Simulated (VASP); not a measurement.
# BW2 (I4/mcm) in VASP: further runs, part 3 of 3

VASP 6.6.1. Earlier steps stand in the parts before.

### Step 5. Single point, PBEsol (13.30 Å³/atom)

This run uses another cell than the first one, of 13.30 Å³/atom.

INCAR reads:

```
SYSTEM = BW2
  PREC = Accurate
  ENCUT = 500
  EDIFF = 1E-6
  ISMEAR = 0
  SIGMA = 0.15
  LREAL = .FALSE.
  LASPH = .TRUE.
  NELM = 120
  ALGO = Normal
  ISIF = 2
  LWAVE = .FALSE.
  LCHARG = .FALSE.
  GGA = PS
  NBANDS = 40
  GGA_COMPAT = .FALSE.
```

KPOINTS reads:

```
regular mesh
0
G
  12 12 12
  0 0 0
```

POSCAR reads:

```
BW2
1.0
   -2.8085405616      2.8085405616      2.5288099217
    2.8085405616     -2.8085405616      2.5288099217
    2.8085405616      2.8085405616     -2.5288099217
B W
2 4
Direct
    0.2500000000      0.2500000000      0.0000000000
    0.7500000000      0.7500000000      0.0000000000
    0.6699250788      0.1699250788      0.8398501576
    0.1699250788      0.3300749212      0.5000000000
    0.3300749212      0.8300749212      0.1601498424
    0.8300749212      0.6699250788      0.5000000000
```

Potentials or basis: VASP PAW PBE potentials, release 64 (B, W_sv).

Command:

```console
> cat potpaw_PBE.64/B/POTCAR potpaw_PBE.64/W_sv/POTCAR > POTCAR
> mpirun -np 1 vasp_std > vasp.out
```

OUTCAR:

```text
SYSTEM = BW2
   PREC = Accurate
   ENCUT = 500
   EDIFF = 1E-6
   ISMEAR = 0
   LREAL = .FALSE.
   LASPH = .TRUE.
   NELM = 120
   ISIF = 2
   GGA = PS

 ion  position               nearest neighbor table
   1  0.250  0.250  0.000-   6 2.44   5 2.44   3 2.44   4 2.44   5 2.44   4 2.44   6 2.44   3 2.44

   2  0.750  0.750  0.000-   5 2.44   4 2.44   3 2.44   5 2.44   6 2.44   6 2.44   3 2.44   4 2.44

   3  0.670  0.170  0.840-   1 2.44   2 2.44   1 2.44   2 2.44   5 2.70   5 2.83   5 2.83   4 2.95
                             6 2.95   6 2.95   4 2.95   6 3.17   4 3.17   4 3.17   6 3.17
   4  0.170  0.330  0.500-   2 2.44   1 2.44   1 2.44   2 2.44   6 2.70   6 2.83   6 2.83   5 2.95
                             5 2.95   3 2.95   3 2.95   3 3.17   5 3.17   3 3.17   5 3.17
   5  0.330  0.830  0.160-   1 2.44   2 2.44   1 2.44   2 2.44   3 2.70   3 2.83   3 2.83   4 2.95
                             6 2.95   6 2.95   4 2.95   4 3.17   6 3.17   6 3.17   4 3.17
   6  0.830  0.670  0.500-   1 2.44   2 2.44   2 2.44   1 2.44   4 2.70   4 2.83   4 2.83   3 2.95
                             5 2.95   5 2.95   3 2.95   5 3.17   3 3.17   3 3.17   5 3.17

  LATTYP: Found a body centered tetragonal cell.
 ALAT       =     5.6170811232
 C/A-ratio  =     0.9004000000

  Lattice vectors:

 A1 = (  -2.8085405616,   2.8085405616,   2.5288099217)
 A2 = (   2.8085405616,  -2.8085405616,   2.5288099217)
 A3 = (   2.8085405616,   2.8085405616,  -2.5288099217)

Analysis of symmetry for initial positions (statically):
=====================================================================
 Subroutine PRICEL returns:
 Original cell was already a primitive cell.

 Routine SETGRP: Setting up the symmetry group for a
 body centered tetragonal supercell.

 Subroutine GETGRP returns: Found 16 space group operations
 (whereof  8 operations were pure point group operations)
 out of a pool of 16 trial point group operations.

The static configuration has the point symmetry C_4h.
 The point group associated with its full space group is D_4h.

Analysis of symmetry for dynamics (positions and initial velocities):
=====================================================================
 Subroutine PRICEL returns:
 Original cell was already a primitive cell.

 Routine SETGRP: Setting up the symmetry group for a
 body centered tetragonal supercell.

 Subroutine GETGRP returns: Found 16 space group operations
 (whereof  8 operations were pure point group operations)
 out of a pool of 16 trial point group operations.

The dynamic configuration has the point symmetry C_4h.
 The point group associated with its full space group is D_4h.

 Subroutine INISYM returns: Found 16 space group operations
 (whereof  8 operations are pure point group operations),
 and found     1 'primitive' translations

----------------------------------------------------------------------------------------

                                     Primitive cell

  volume of cell :      79.7880

  direct lattice vectors                    reciprocal lattice vectors
    -2.808540562  2.808540562  2.528809922     0.000000000  0.178028406  0.197721464
     2.808540562 -2.808540562  2.528809922     0.178028406  0.000000000  0.197721464
     2.808540562  2.808540562 -2.528809922     0.178028406  0.178028406  0.000000000

  length of vectors
     4.708575134  4.708575134  4.708575134     0.266059938  0.266059938  0.251770187

  position of ions in fractional coordinates (direct lattice)
     0.250000000  0.250000000  0.000000000
     0.750000000  0.750000000  0.000000000
     0.669925079  0.169925079  0.839850158
     0.169925079  0.330074921  0.500000000
     0.330074921  0.830074921  0.160149842
[... 33 lines left out ...]
 ===========================================

 Found    163 irreducible k-points:

 Following reciprocal coordinates:
            Coordinates               Weight
  0.000000  0.000000  0.000000      1.000000
  0.083333  0.000000  0.000000      8.000000
  0.166667  0.000000  0.000000      8.000000
  0.250000  0.000000  0.000000      8.000000
  0.333333  0.000000 -0.000000      8.000000
  0.416667 -0.000000  0.000000      8.000000
[... 16 lines left out ...]
  0.500000  0.166667  0.000000     16.000000
 -0.416667  0.166667 -0.000000     16.000000
 [... further k-points ...]
   k-points           NKPTS =    163   k-points in BZ     NKDIM =    163   number of bands    NBANDS=     40
   number of dos      NEDOS =    301   number of ions     NIONS =      6
   total plane-waves  NPLWV =  46656
   dimension x,y,z NGX =    36 NGY =   36 NGZ =   36
   dimension x,y,z NGXF=    72 NGYF=   72 NGZF=   72
   ions per type =               2   4
   NGX,Y,Z   is equivalent  to a cutoff of  12.71, 12.71, 12.71 a.u.
   NGXF,Y,Z  is equivalent  to a cutoff of  25.42, 25.42, 25.42 a.u.
 SYSTEM =  BW2
   PREC   = accura    normal or accurate (medium, high low for compatibility)
   ISTART =      0    job   : 0-new  1-cont  2-samecut
   ICHARG =      2    charge: 1-file 2-atom 10-const
   ISPIN  =      1    spin polarized calculation?
   LNONCOLLINEAR =      F non collinear calculations
   LSORBIT =      F    spin-orbit coupling
   LASPH  =      T    aspherical Exc in radial PAW
   ENCUT  =  500.0 eV  36.75 Ry    6.06 a.u.   8.58  8.58  8.58*2*pi/ulx,y,z
   NELM   =    120;   NELMIN=  2; NELMDL= -5     # of ELM steps
   EDIFF  = 0.1E-05   stopping-criterion for ELM
   LREAL  =      F    real-space projection
[... 7 lines left out ...]
   TEBEG  =    0.0;   TEEND  =   0.0 temperature during run
   PSTRESS=    0.0 pullay stress
   NELECT =      62.0000    total number of electrons
   NUPDOWN=      -1.0000    fix difference up-down
   EMIN   =  10.00;   EMAX   =-10.00  energy-range for DOS
   EFERMI =   0.00;   METHOD = LEGACY
   ISMEAR =     0;   SIGMA  =   0.15  broadening in eV -4-tet -1-fermi 0-gaus
   EFERMI_NEDOS =   21; number of points for ismear=-14 and -15
   IALGO  =     38    algorithm
   IMIX   =      4    mixing-type and parameters
     AMIX     =   0.40;   BMIX     =  1.00
     AMIX_MAG =   1.60;   BMIX_MAG =  1.00
  volume/ion in A,a.u.               =      13.30        89.74
  Fermi-wavevector in a.u.,A,eV,Ry     =   1.505080  2.844188 30.820805  2.265265
  Thomas-Fermi vector in A             =   2.615975
   LORBIT       =      0    0 simple, 1 ext, 2 COOP (PROOUT), +10 PAW based schemes
   GGA     = PS    functional components
   LHFCALC =     F    Hartree Fock is set to
   AEXX    =    0.0000 exact exchange contribution
   IVDW    =     0    specifies the selected vdW correction
   LEPSILON=     F    determine dielectric tensor
   LRPA    =     F    only Hartree local field effects (RPA)
 non-spin polarized calculation
 Gauss-broadening in eV      SIGMA  =   0.15
  energy-cutoff  :      500.00
  volume of cell :       79.79
 maximum number of plane-waves:      2047
   NGX = 17   NGY = 17   NGZ = 17

 number of electron      61.9999999 magnetization

 Free energy of the ion-electron system (eV)
  ---------------------------------------------------
  ext. energy  EPLUGINS =         0.00000000
  ---------------------------------------------------
  free energy    TOTEN  =       -70.41937076 eV

  energy without entropy =      -70.38228641  energy(sigma->0) =      -70.40082859

 E-fermi :  10.2292     XC(G=0): -13.3297

 val. band max:       10.2226698895   @ k =  -0.4167   0.3333  -0.0000
 cond. band min:      10.2293060147   @ k =   0.2500   0.2500   0.1667
 fundamental gap:      0.0066361252
 Fermi energy:        10.2292190057

 k-point     1 :       0.0000    0.0000    0.0000
  band No.  band energies     occupation
      1     -64.0398      2.00000
      2     -63.9769      2.00000
      3     -63.9346      2.00000
      4     -63.9346      2.00000
      5     -28.5031      2.00000
      6     -28.4324      2.00000
[... 1021 lines left out ...]
     39      13.8990      0.00000
     40      14.3745      0.00000

 [... further k-points ...]
[... 5 lines left out ...]
  --------------------------------------------------------------------------------------
  -------------------------------------------------------------------------------------
  Total      -10.9369059    -10.9369059    -16.2816577      0.0000000      0.0000000     -0.0000000
  in kB     -219.6177703   -219.6177703   -326.9426839      0.0000000      0.0000000     -0.0000000
  external PRESSURE =    -255.3927415 kB  Pullay stress =       0.0000000 kB

 VOLUME and BASIS-vectors are now :
 -----------------------------------------------------------------------------
  energy-cutoff  :      500.00
  volume of cell :       79.79
      direct lattice vectors                 reciprocal lattice vectors
    -2.808540562  2.808540562  2.528809922     0.000000000  0.178028406  0.197721464
     2.808540562 -2.808540562  2.528809922     0.178028406  0.000000000  0.197721464
     2.808540562  2.808540562 -2.528809922     0.178028406  0.178028406  0.000000000

 POSITION                                       TOTAL-FORCE (eV/Angst)
 -----------------------------------------------------------------------------------
      0.00000      0.00000      1.26440         0.000000     -0.000000     -0.000000
      0.00000      0.00000      3.79321         0.000000     -0.000000     -0.000000
      0.95448      3.76302      0.00000         0.187625      0.187625      0.000000
      1.85406      0.95448      0.00000        -0.187625      0.187625     -0.000000
      1.85406     -0.95448      2.52881        -0.187625     -0.187625     -0.000000
      0.95448      1.85406      2.52881         0.187625     -0.187625     -0.000000
 -----------------------------------------------------------------------------------
    total drift:                                0.000000      0.000000     -0.000000

  FREE ENERGIE OF THE ION-ELECTRON SYSTEM (eV)
  ---------------------------------------------------
  free  energy   TOTEN  =       -70.4193707632 eV

  energy  without entropy=      -70.3822864146  energy(sigma->0) =      -70.40082859
```

Wall time 7.3 min (1 thread of Oxide Virtual Turin-like, shared host); peak memory 0.43 GiB.

Results:

| Item | Value |
| --- | --- |
| Free energy | -70.4194 eV |
| Pressure | -25.5 GPa |
| Largest force | 0.265 eV/Å |
| Band gap on the k mesh | zero (bands 31 and 32 overlap by 0.78 eV) |

Forces in eV/Å, atoms in the order of the input:
```
B    0.000  0.000  0.000
B    0.000  0.000  0.000
W    0.188  0.188  0.000
W   -0.188  0.188  0.000
W   -0.188 -0.188  0.000
W    0.188 -0.188  0.000
```

Stress tensor (GPa, compression positive):
```
-21.96   0.00   0.00
  0.00 -21.96   0.00
  0.00   0.00 -32.69
```

Levels at points of the mesh, in eV from the Fermi level:
| k point | band 28 | band 29 | band 30 | band 31 | band 32 | band 33 | band 34 | band 35 |
| --- | --- | --- | --- | --- | --- | --- | --- | --- |
| (0.00, 0.00, 0.00) | -2.42 | -1.89 | -0.94 | -0.16 | 1.04 | 1.04 | 1.41 | 2.23 |
| (0.50, 0.00, 0.00) | -2.46 | -1.69 | -1.69 | 0.26 | 0.26 | 1.72 | 1.72 | 2.19 |
| (0.50, 0.50, 0.00) | -2.01 | -1.29 | -0.73 | -0.16 | 0.37 | 0.38 | 0.42 | 2.21 |
| (0.50, 0.50, 0.50) | -1.57 | -1.53 | -1.53 | -0.88 | -0.14 | -0.14 | 0.43 | 0.48 |

Caveat: the stress differs along the axes, from -33 to -22 GPa; the PAW data sets were made with another functional, which shifts forces and pressure a little; spin-orbit coupling is left out, which moves the levels of the heavy elements.

### Step 6. Single point, PBEsol (13.30 Å³/atom)

This run uses another cell than the first one, of 13.30 Å³/atom.

INCAR reads:

```
PREC     = Accurate       # precision mode
ENCUT    = 500            # plane-wave cutoff, eV
EDIFF    = 1E-6           # SCF threshold, eV
ISMEAR   = 0              # smearing method
SIGMA    = 0.15           # smearing width, eV
LREAL    = F              # projectors in reciprocal space
LASPH    = T              # aspherical terms in the spheres
NELM     = 120            # most SCF steps
ALGO     = Normal         # electronic algorithm
ISIF     = 2              # what is computed and relaxed
LWAVE    = F              # write WAVECAR
LCHARG   = F              # write CHGCAR
GGA      = PS             # functional
NBANDS   = 40             # bands
GGA_COMPAT= F
```

KPOINTS reads:

```
regular mesh
0
Gamma
  12 12 12
```

POSCAR, as its differences from that of step 5:

```diff
@@ -2,5 +2,5 @@
 1.0
-   -2.8085405616      2.8085405616      2.5288099217
-    2.8085405616     -2.8085405616      2.5288099217
-    2.8085405616      2.8085405616     -2.5288099217
+   -2.8691900181      2.8691900181      2.4230309703
+    2.8691900181     -2.8691900181      2.4230309703
+    2.8691900181      2.8691900181     -2.4230309703
 B W
```

Potentials or basis: VASP PAW PBE potentials, release 64 (B, W_sv).

Command:

```console
> cat potpaw_PBE.64/B/POTCAR potpaw_PBE.64/W_sv/POTCAR > POTCAR
> mpirun -np 1 vasp_std > vasp.out
```

Wall time 9.6 min (1 thread of Oxide Virtual Turin-like, shared host); peak memory 0.43 GiB.

Results (log left out):

```
Free energy            : -70.5011 eV
Pressure               : -25.9 GPa
Largest force          : 0.093 eV/Å
Band gap on the k mesh : zero (bands 31 and 32 overlap by 0.93 eV)
```

Forces on the atoms (eV/Å):
```
B    0.000  0.000  0.000
B    0.000  0.000  0.000
W    0.066  0.066  0.000
W   -0.066  0.066  0.000
W   -0.066 -0.066  0.000
W    0.066 -0.066  0.000
```

Stress tensor (GPa, compression positive):
```
-27.09   0.00   0.00
  0.00 -27.09   0.00
  0.00   0.00 -23.57
```

Levels at points of the mesh, in eV from the Fermi level:
| k point | band 27 | band 28 | band 29 | band 30 | band 31 | band 32 | band 33 | band 34 | band 35 | band 36 |
| --- | --- | --- | --- | --- | --- | --- | --- | --- | --- | --- |
| (0.00, 0.00, 0.00) | -3.02 | -2.66 | -1.26 | -1.01 | 0.05 | 0.64 | 0.64 | 1.20 | 2.14 | 2.14 |
| (0.50, 0.00, 0.00) | -2.67 | -2.67 | -1.71 | -1.71 | 0.30 | 0.30 | 1.75 | 1.75 | 2.25 | 2.25 |
| (0.50, 0.50, 0.00) | -2.65 | -2.14 | -1.02 | -0.55 | -0.43 | 0.29 | 0.29 | 0.69 | 2.53 | 3.39 |
| (0.50, 0.50, 0.50) | -1.77 | -1.77 | -1.74 | -1.73 | -0.96 | 0.12 | 0.12 | 0.20 | 1.44 | 2.35 |

Caveat: the cell stands under tension; the PAW data sets were made with another functional, which shifts forces and pressure a little; spin-orbit coupling is left out, which moves the levels of the heavy elements.

### Step 7. The runs side by side

```csv
cell,gap on the mesh (eV),pressure (GPa),largest force (eV/Å)
"a = 4.393 Å, angles 105.2, 105.2, 118.3°, 6 atoms",none,59.7,0.37
"a = 4.416 Å, angles 103.8, 103.8, 121.5°, 6 atoms",none,61.8,0.97
"a = 4.403 Å, angles 104.5, 104.5, 119.9°, 6 atoms",none,60.5,0.64
"a = 4.709 Å, angles 106.8, 106.8, 115.0°, 6 atoms",none,-25.5,0.27
"a = 4.726 Å, angles 105.2, 105.2, 118.3°, 6 atoms",none,-25.9,0.09
```

Alike in all rows: task single point; level PBEsol; potentials or basis VASP PAW PBE potentials, release 64 (B, W_sv); no spin polarisation; k mesh 12 × 12 × 12; cutoff (eV) 500; smearing gaussian 0.15 eV.

Caveats: the PAW data sets were made with another functional, which shifts forces and pressure a little; spin-orbit coupling is left out, which moves the levels of the heavy elements; the stress differs along the axes, from 57 to 65 GPa (at least some runs); the stress differs along the axes, from 49 to 87 GPa (at least some runs); the stress differs along the axes, from 53 to 76 GPa (at least some runs); the stress differs along the axes, from -33 to -22 GPa (at least some runs); the cell stands under tension (at least some runs).

Total energies depend on the potentials used, so only differences within one code and one set of settings carry meaning.
